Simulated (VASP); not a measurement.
# Cu3Sb (Pm-3m) in VASP: notebook

Runs on Cu3Sb. Level: r2SCAN. Tasks: single point.

Everything below comes from runs of VASP 6.6.1. Logs are shortened: lines on timing, memory, paths and dates and some standing lists are left out, and cuts for length are marked.

### Step 1. The crystal as given

Symmetry: Pm-3m, No. 221, cubic system. The conventional cell has a = 3.864 Å, b = 3.864 Å, c = 3.864 Å, α = 90.00°, β = 90.00°, γ = 90.00°. Cu (site symmetry 4/mmm) is surrounded by 8 Cu at 2.73 Å and 4 Sb at 2.73 Å. Sb (site symmetry m-3m) has 12 Cu at 2.73 Å as nearest neighbours.

The cell comes from a database or a generator and needn't be the stable form of this composition.

### Step 2. Single point, r2SCAN

The input, POSCAR:

```
Cu3Sb
1.0
    3.8643123142      0.0000000000      0.0000000000
    0.0000000000      3.8643123142      0.0000000000
    0.0000000000      0.0000000000      3.8643123142
Cu Sb
3 1
Direct
    0.5000000000      0.5000000000      0.0000000000
    0.5000000000      0.0000000000      0.5000000000
    0.0000000000      0.5000000000      0.5000000000
    0.0000000000      0.0000000000      0.0000000000
```

The input, INCAR.step1:

```
PREC = Accurate
ENCUT = 520
ISMEAR = 0
SIGMA = 0.1
LREAL = F
LASPH = T
NELM = 100
NBANDS = 27
GGA = PE
ALGO = Normal
EDIFF = 1E-4
LWAVE = T
LCHARG = F
```

The input, INCAR.step2:

```
PREC = Accurate
ENCUT = 520
EDIFF = 1E-6
ISMEAR = 0
SIGMA = 0.1
LREAL = F
LASPH = T
NELM = 100
ALGO = Normal
ISIF = 2
LWAVE = F
LCHARG = T
METAGGA = R2SCAN
LMIXTAU = T
LELF = T
LVHAR = T
NBANDS = 27
ISTART = 1
```

The input, KPOINTS:

```
regular mesh
0
Gamma
  12 12 12
```

Potentials or basis: VASP PAW PBE potentials, release 64 (Cu, Sb).

Launch:

```sh
$ cat potpaw_PBE.64/Cu/POTCAR potpaw_PBE.64/Sb/POTCAR > POTCAR
$ cp INCAR.step1 INCAR
$ mpirun -np 1 vasp_std > vasp.out
$ cp INCAR.step2 INCAR
$ mpirun -np 1 vasp_std > vasp.out
```

OUTCAR:

```text
PREC = Accurate
   ENCUT = 520
   EDIFF = 1E-6
   ISMEAR = 0
   LREAL = F
   LASPH = T
   NELM = 100
   ISIF = 2
   METAGGA = R2SCAN
   ISTART = 1

 ion  position               nearest neighbor table
   1  0.500  0.500  0.000-   2 2.73   3 2.73   4 2.73   2 2.73   3 2.73   2 2.73   4 2.73   2 2.73
                             3 2.73   4 2.73   3 2.73   4 2.73
   2  0.500  0.000  0.500-   1 2.73   3 2.73   4 2.73   1 2.73   4 2.73   1 2.73   3 2.73   1 2.73
                             3 2.73   4 2.73   4 2.73   3 2.73
   3  0.000  0.500  0.500-   1 2.73   2 2.73   4 2.73   1 2.73   4 2.73   2 2.73   4 2.73   4 2.73
                             1 2.73   2 2.73   1 2.73   2 2.73
   4  0.000  0.000  0.000-   1 2.73   2 2.73   3 2.73   2 2.73   3 2.73   1 2.73   3 2.73   3 2.73
                             1 2.73   2 2.73   2 2.73   1 2.73

  LATTYP: Found a simple cubic cell.
 ALAT       =     3.8643123142

  Lattice vectors:

 A1 = (   3.8643123142,   0.0000000000,   0.0000000000)
 A2 = (   0.0000000000,   3.8643123142,   0.0000000000)
 A3 = (   0.0000000000,   0.0000000000,   3.8643123142)

Analysis of symmetry for initial positions (statically):
=====================================================================
 Subroutine PRICEL returns:
 Original cell was already a primitive cell.

 Routine SETGRP: Setting up the symmetry group for a
 simple cubic supercell.

 Subroutine GETGRP returns: Found 48 space group operations
 (whereof 48 operations were pure point group operations)
 out of a pool of 48 trial point group operations.

The static configuration has the point symmetry O_h .

Analysis of symmetry for dynamics (positions and initial velocities):
=====================================================================
 Subroutine PRICEL returns:
 Original cell was already a primitive cell.

 Routine SETGRP: Setting up the symmetry group for a
 simple cubic supercell.

 Subroutine GETGRP returns: Found 48 space group operations
 (whereof 48 operations were pure point group operations)
 out of a pool of 48 trial point group operations.

The dynamic configuration has the point symmetry O_h .

 Subroutine INISYM returns: Found 48 space group operations
 (whereof 48 operations are pure point group operations),
 and found     1 'primitive' translations

[... 98 lines left out ...]
   EDIFF  = 0.1E-05   stopping-criterion for ELM
   LREAL  =      F    real-space projection
   EDIFFG = 0.1E-04   stopping-criterion for IOM
   NSW    =      0    number of steps for IOM
   IBRION =     -1    ionic relax: 0-MD 1-quasi-New 2-CG
   NFREE  =      0    steps in history (QN), initial steepest desc. (CG)
   ISIF   =      2    stress and relaxation
   ISYM   =      2    0-nonsym 1-usesym 2-fastsym
   POTIM  = 0.5000    time-step for ionic-motion
   TEBEG  =    0.0;   TEEND  =   0.0 temperature during run
   PSTRESS=    0.0 pullay stress
   NELECT =      38.0000    total number of electrons
   NUPDOWN=      -1.0000    fix difference up-down
   EMIN   =  10.00;   EMAX   =-10.00  energy-range for DOS
   EFERMI =   0.00;   METHOD = LEGACY
   ISMEAR =     0;   SIGMA  =   0.10  broadening in eV -4-tet -1-fermi 0-gaus
   EFERMI_NEDOS =   21; number of points for ismear=-14 and -15
   IALGO  =     38    algorithm
   IMIX   =      4    mixing-type and parameters
     AMIX     =   0.40;   BMIX     =  1.00
     AMIX_MAG =   1.60;   BMIX_MAG =  1.00
  volume/ion in A,a.u.               =      14.43        97.35
  Fermi-wavevector in a.u.,A,eV,Ry     =   1.424286  2.691510 27.600643  2.028590
  Thomas-Fermi vector in A             =   2.544793
   LORBIT       =      0    0 simple, 1 ext, 2 COOP (PROOUT), +10 PAW based schemes
   METAGGA = R2SCAN    functional components
   LHFCALC =     F    Hartree Fock is set to
   AEXX    =    0.0000 exact exchange contribution
   IVDW    =     0    specifies the selected vdW correction
   LEPSILON=     F    determine dielectric tensor
   LRPA    =     F    only Hartree local field effects (RPA)
 non-spin polarized calculation
 Gauss-broadening in eV      SIGMA  =   0.10
  energy-cutoff  :      520.00
  volume of cell :       57.71
 maximum number of plane-waves:      1596
 NGX is ok and might be reduce to    30
   NGX = 15   NGY = 15   NGZ = 15

 number of electron      37.9999913 magnetization

 Free energy of the ion-electron system (eV)
  ---------------------------------------------------
  ext. energy  EPLUGINS =         0.00000000
  ---------------------------------------------------
  free energy    TOTEN  =       -57.76300966 eV

  energy without entropy =      -57.75508445  energy(sigma->0) =      -57.75904705

 E-fermi :   9.1742     XC(G=0): -12.9584

 val. band max:        9.1658863659   @ k =   0.5000   0.3333   0.1667
 cond. band min:       9.2021975463   @ k =   0.4167   0.0833   0.0833
 fundamental gap:      0.0363111803
 Fermi energy:         9.1742070396

 k-point     1 :       0.0000    0.0000    0.0000
  band No.  band energies     occupation
      1      -4.0703      2.00000
      2       3.8796      2.00000
      3       4.5767      2.00000
      4       4.5767      2.00000
      5       4.8493      2.00000
      6       4.8493      2.00000
[... 709 lines left out ...]
     26      18.4240      0.00000
     27      18.7595      0.00000

 [... further k-points ...]

------------------------ aborting loop because EDIFF is reached ----------------------------------------

  FORCE on cell =-STRESS in cart. coord.  units (eV):
  Direction    XX          YY          ZZ          XY          YZ          ZX
  --------------------------------------------------------------------------------------
  -------------------------------------------------------------------------------------
  Total        0.0762792      0.0762792      0.0762792      0.0000000      0.0000000      0.0000000
  in kB        2.1178749      2.1178749      2.1178749      0.0000000      0.0000000      0.0000000
  external PRESSURE =       2.1178749 kB  Pullay stress =       0.0000000 kB

 VOLUME and BASIS-vectors are now :
 -----------------------------------------------------------------------------
  energy-cutoff  :      520.00
  volume of cell :       57.71
      direct lattice vectors                 reciprocal lattice vectors
     3.864312314  0.000000000  0.000000000     0.258778256  0.000000000  0.000000000
     0.000000000  3.864312314  0.000000000     0.000000000  0.258778256  0.000000000
     0.000000000  0.000000000  3.864312314     0.000000000  0.000000000  0.258778256

 POSITION                                       TOTAL-FORCE (eV/Angst)
 -----------------------------------------------------------------------------------
      1.93216      1.93216      0.00000         0.000000      0.000000      0.000000
      1.93216      0.00000      1.93216         0.000000      0.000000      0.000000
      0.00000      1.93216      1.93216         0.000000      0.000000      0.000000
      0.00000      0.00000      0.00000         0.000000      0.000000      0.000000
 -----------------------------------------------------------------------------------
    total drift:                                0.000000      0.000000     -0.000000

  FREE ENERGIE OF THE ION-ELECTRON SYSTEM (eV)
  ---------------------------------------------------
  free  energy   TOTEN  =       -57.7630096579 eV

  energy  without entropy=      -57.7550844482  energy(sigma->0) =      -57.75904705
```

OUTCAR.step1:

```text
PREC = Accurate
   ENCUT = 520
   ISMEAR = 0
   LREAL = F
[... 954 lines left out ...]
      1.93216      1.93216      0.00000         0.000000      0.000000      0.000000
      1.93216      0.00000      1.93216         0.000000      0.000000      0.000000
      0.00000      1.93216      1.93216         0.000000      0.000000      0.000000
      0.00000      0.00000      0.00000         0.000000      0.000000      0.000000
 -----------------------------------------------------------------------------------
    total drift:                                0.000000      0.000000     -0.000000

  FREE ENERGIE OF THE ION-ELECTRON SYSTEM (eV)
  ---------------------------------------------------
  free  energy   TOTEN  =       -14.9663527424 eV

  energy  without entropy=      -14.9582793481  energy(sigma->0) =      -14.96231605
```

It took 7.6 min on 1 thread of AMD EPYC 7R43 (Zen 3), shared host; peak memory 0.21 GiB.

What came out:

```yaml
Free_energy: -57.7630 eV
Pressure: 0.2 GPa
Band_gap_on_the_k_mesh: none (metal or under the smearing width)
```

Caveat: the PAW data sets were made with another functional, which shifts forces and pressure a little.

### Step 3. Single point, r2SCAN

POSCAR is that of step 2.

The input, INCAR.step1:

```
SYSTEM = Cu3Sb
PREC     = Accurate       ! precision mode
ENCUT    = 520            ! plane-wave cutoff, eV
ISMEAR   = 0              ! smearing method
SIGMA    = 0.1            ! smearing width, eV
LREAL    = .False.        ! projectors in reciprocal space
LASPH    = .True.         ! aspherical terms in the spheres
NELM     = 100            ! most SCF steps
NBANDS   = 27             ! bands
GGA      = PE             ! functional
ALGO     = Normal         ! electronic algorithm
EDIFF    = 1E-4           ! SCF threshold, eV
LWAVE    = .True.         ! write WAVECAR
LCHARG   = .False.        ! write CHGCAR
```

The input, INCAR.step2:

```
SYSTEM = Cu3Sb
PREC     = Accurate       ! precision mode
ENCUT    = 520            ! plane-wave cutoff, eV
EDIFF    = 1E-6           ! SCF threshold, eV
ISMEAR   = 0              ! smearing method
SIGMA    = 0.1            ! smearing width, eV
LREAL    = .False.        ! projectors in reciprocal space
LASPH    = .True.         ! aspherical terms in the spheres
NELM     = 100            ! most SCF steps
ALGO     = Normal         ! electronic algorithm
ISIF     = 2              ! what is computed and relaxed
LWAVE    = .False.        ! write WAVECAR
LCHARG   = .False.        ! write CHGCAR
METAGGA  = R2SCAN         ! meta-GGA
LMIXTAU  = .True.       
NBANDS   = 27             ! bands
ISTART   = 1
```

The input, KPOINTS:

```
regular mesh
0
Gamma
  12 12 12
  0 0 0
```

Potentials or basis: VASP PAW PBE potentials, release 64 (Cu, Sb).

Launch:

```sh
$ cat potpaw_PBE.64/Cu/POTCAR potpaw_PBE.64/Sb/POTCAR > POTCAR
$ cp INCAR.step1 INCAR
$ mpirun -np 1 vasp_std > vasp.out
$ cp INCAR.step2 INCAR
$ mpirun -np 1 vasp_std > vasp.out
```

Run time: 8.9 min. Hardware: 1 thread of AMD EPYC 7R43 (Zen 3), shared host; peak memory 0.22 GiB.

Results (log left out):

- Free energy: -57.7630 eV
- Pressure: 0.2 GPa
- Band gap on the k mesh: none (metal or under the smearing width)

Levels at points of the mesh, in eV from the Fermi level:
```
           k point  band 15  band 16  band 17  band 18  band 19  band 20  band 21  band 22  band 23  band 24
(0.00, 0.00, 0.00)    -2.61    -2.56    -2.33    -2.33    -2.33     0.77     3.45     3.45     7.87     7.87
(0.50, 0.00, 0.00)    -3.05    -2.71    -2.33     0.82     0.82     1.95     3.28     3.28     4.20     4.46
(0.50, 0.50, 0.00)    -3.05    -2.90    -2.88    -1.92    -1.92     2.62     4.22     5.70     5.70     6.62
(0.50, 0.50, 0.50)    -3.06    -2.48    -2.48    -2.48    -1.96    -1.65     0.91     0.91     0.91    14.16
```

Caveat: the PAW data sets were made with another functional, which shifts forces and pressure a little.

### Step 4. Single point, r2SCAN

This run uses another cell than the first one, of 13.99 Å³/atom, 0.970 times its volume.

The input, POSCAR:

```
Cu3Sb
1.0
    3.8252761876      0.0000000000      0.0000000000
    0.0000000000      3.8252761876      0.0000000000
    0.0000000000      0.0000000000      3.8252761876
Cu Sb
3 1
Direct
    0.5000000000      0.5000000000      0.0000000000
    0.5000000000      0.0000000000      0.5000000000
    0.0000000000      0.5000000000      0.5000000000
    0.0000000000      0.0000000000      0.0000000000
```

The input, INCAR.step1:

```
PREC     = Accurate       # precision mode
ENCUT    = 520            # plane-wave cutoff, eV
ISMEAR   = 0              # smearing method
SIGMA    = 0.1            # smearing width, eV
LREAL    = F              # projectors in reciprocal space
LASPH    = T              # aspherical terms in the spheres
NELM     = 100            # most SCF steps
NBANDS   = 27             # bands
GGA      = PE             # functional
ALGO     = Normal         # electronic algorithm
EDIFF    = 1E-4           # SCF threshold, eV
LWAVE    = T              # write WAVECAR
LCHARG   = F              # write CHGCAR
```

The input, INCAR.step2:

```
PREC     = Accurate       # precision mode
ENCUT    = 520            # plane-wave cutoff, eV
EDIFF    = 1E-7           # SCF threshold, eV
ISMEAR   = 0              # smearing method
SIGMA    = 0.1            # smearing width, eV
LREAL    = F              # projectors in reciprocal space
LASPH    = T              # aspherical terms in the spheres
NELM     = 100            # most SCF steps
ALGO     = Normal         # electronic algorithm
ISIF     = 2              # what is computed and relaxed
LWAVE    = F              # write WAVECAR
LCHARG   = F              # write CHGCAR
METAGGA  = R2SCAN         # meta-GGA
LMIXTAU  = T            
NBANDS   = 27             # bands
ISTART   = 1
```

The input, KPOINTS:

```
Automatic mesh
0
Gamma
  12 12 12
```

Potentials or basis: VASP PAW PBE potentials, release 64 (Cu, Sb).

Launch:

```sh
$ cat potpaw_PBE.64/Cu/POTCAR potpaw_PBE.64/Sb/POTCAR > POTCAR
$ cp INCAR.step1 INCAR
$ mpirun -np 1 vasp_std > vasp.out
$ cp INCAR.step2 INCAR
$ mpirun -np 1 vasp_std > vasp.out
```

OUTCAR:

```text
PREC = Accurate
   ENCUT = 520
   EDIFF = 1E-7
   ISMEAR = 0
   LREAL = F
   LASPH = T
   NELM = 100
   ISIF = 2
   METAGGA = R2SCAN
   ISTART = 1

 ion  position               nearest neighbor table
   1  0.500  0.500  0.000-   2 2.70   3 2.70   4 2.70   2 2.70   3 2.70   2 2.70   4 2.70   2 2.70
                             3 2.70   4 2.70   3 2.70   4 2.70
   2  0.500  0.000  0.500-   1 2.70   3 2.70   4 2.70   1 2.70   4 2.70   1 2.70   3 2.70   1 2.70
                             3 2.70   4 2.70   4 2.70   3 2.70
   3  0.000  0.500  0.500-   1 2.70   2 2.70   4 2.70   1 2.70   4 2.70   2 2.70   4 2.70   4 2.70
                             1 2.70   2 2.70   1 2.70   2 2.70
   4  0.000  0.000  0.000-   1 2.70   2 2.70   3 2.70   2 2.70   3 2.70   1 2.70   3 2.70   3 2.70
                             1 2.70   2 2.70   2 2.70   1 2.70

  LATTYP: Found a simple cubic cell.
 ALAT       =     3.8252761876

  Lattice vectors:

 A1 = (   3.8252761876,   0.0000000000,   0.0000000000)
 A2 = (   0.0000000000,   3.8252761876,   0.0000000000)
 A3 = (   0.0000000000,   0.0000000000,   3.8252761876)

Analysis of symmetry for initial positions (statically):
[... 180 lines left out ...]
 val. band max:        9.6011350555   @ k =   0.3333   0.2500   0.0833
 cond. band min:       9.6345585135   @ k =   0.4167   0.2500   0.0833
 fundamental gap:      0.0334234580
 Fermi energy:         9.6186554321

 k-point     1 :       0.0000    0.0000    0.0000
  band No.  band energies     occupation
      1      -3.9089      2.00000
      2       4.1280      2.00000
      3       4.8291      2.00000
      4       4.8291      2.00000
      5       5.1226      2.00000
      6       5.1226      2.00000
[... 709 lines left out ...]
     26      18.9877      0.00000
     27      19.3896      0.00000

 [... further k-points ...]

------------------------ aborting loop because EDIFF is reached ----------------------------------------

  FORCE on cell =-STRESS in cart. coord.  units (eV):
  Direction    XX          YY          ZZ          XY          YZ          ZX
  --------------------------------------------------------------------------------------
  -------------------------------------------------------------------------------------
  Total        1.4187513      1.4187513      1.4187513     -0.0000000      0.0000000     -0.0000000
  in kB       40.6095764     40.6095764     40.6095764     -0.0000000      0.0000000     -0.0000000
  external PRESSURE =      40.6095764 kB  Pullay stress =       0.0000000 kB

 VOLUME and BASIS-vectors are now :
 -----------------------------------------------------------------------------
  energy-cutoff  :      520.00
  volume of cell :       55.97
      direct lattice vectors                 reciprocal lattice vectors
     3.825276188  0.000000000  0.000000000     0.261419032  0.000000000  0.000000000
     0.000000000  3.825276188  0.000000000     0.000000000  0.261419032  0.000000000
     0.000000000  0.000000000  3.825276188     0.000000000  0.000000000  0.261419032

 POSITION                                       TOTAL-FORCE (eV/Angst)
 -----------------------------------------------------------------------------------
      1.91264      1.91264      0.00000         0.000000      0.000000      0.000000
      1.91264      0.00000      1.91264         0.000000      0.000000      0.000000
      0.00000      1.91264      1.91264         0.000000      0.000000      0.000000
      0.00000      0.00000      0.00000         0.000000      0.000000      0.000000
 -----------------------------------------------------------------------------------
    total drift:                                0.000000      0.000000      0.000000

  FREE ENERGIE OF THE ION-ELECTRON SYSTEM (eV)
  ---------------------------------------------------
  free  energy   TOTEN  =       -57.7392613260 eV

  energy  without entropy=      -57.7307370028  energy(sigma->0) =      -57.73499916
```

OUTCAR.step1:

```text
PREC = Accurate
   ENCUT = 520
   ISMEAR = 0
   LREAL = F
[... 953 lines left out ...]
      1.91264      1.91264      0.00000         0.000000      0.000000      0.000000
      1.91264      0.00000      1.91264         0.000000      0.000000      0.000000
      0.00000      1.91264      1.91264         0.000000      0.000000      0.000000
      0.00000      0.00000      0.00000         0.000000      0.000000      0.000000
 -----------------------------------------------------------------------------------
    total drift:                                0.000000      0.000000      0.000000

  FREE ENERGIE OF THE ION-ELECTRON SYSTEM (eV)
  ---------------------------------------------------
  free  energy   TOTEN  =       -14.8958260823 eV

  energy  without entropy=      -14.8873996044  energy(sigma->0) =      -14.89161284
```

OSZICAR.step1:

```text
N       E                     dE             d eps       ncg     rms          rms(c)
DAV:   1     0.277345178996E+03    0.27735E+03   -0.16270E+04  4568   0.208E+03
DAV:   2     0.335254362077E+01   -0.27399E+03   -0.26442E+03  4539   0.362E+02
DAV:   3    -0.170732333307E+02   -0.20426E+02   -0.19745E+02  5306   0.136E+02
DAV:   4    -0.175643269316E+02   -0.49109E+00   -0.48950E+00  6525   0.238E+01
DAV:   5    -0.175712420449E+02   -0.69151E-02   -0.69144E-02  6967   0.231E+00    0.135E+01
DAV:   6    -0.165854747763E+02    0.98577E+00   -0.28884E+01  5249   0.122E+02    0.833E+00
DAV:   7    -0.149222395098E+02    0.16632E+01   -0.65350E+00  5510   0.601E+01    0.239E+00
DAV:   8    -0.149305516075E+02   -0.83121E-02   -0.39195E-01  6799   0.964E+00    0.133E+00
DAV:   9    -0.148961465488E+02    0.34405E-01   -0.97965E-02  5644   0.709E+00    0.407E-01
DAV:  10    -0.148965147024E+02   -0.36815E-03   -0.41657E-03  5208   0.666E-01    0.300E-01
DAV:  11    -0.148958363008E+02    0.67840E-03   -0.26610E-03  5682   0.121E+00    0.374E-02
DAV:  12    -0.148958260823E+02    0.10218E-04   -0.24822E-04  3622   0.255E-01
   1 F= -.14895826E+02 E0= -.14891613E+02  d E =-.842648E-02
```

It took 7.3 min on 1 thread of AMD EPYC 7R43 (Zen 3), shared host; peak memory 0.2 GiB.

What came out:

- Free energy: -57.7393 eV
- Pressure: 4.1 GPa
- Band gap on the k mesh: none (metal or under the smearing width)

Caveat: the PAW data sets were made with another functional, which shifts forces and pressure a little. Spin-orbit coupling is left out, which matters for the levels of Sb.
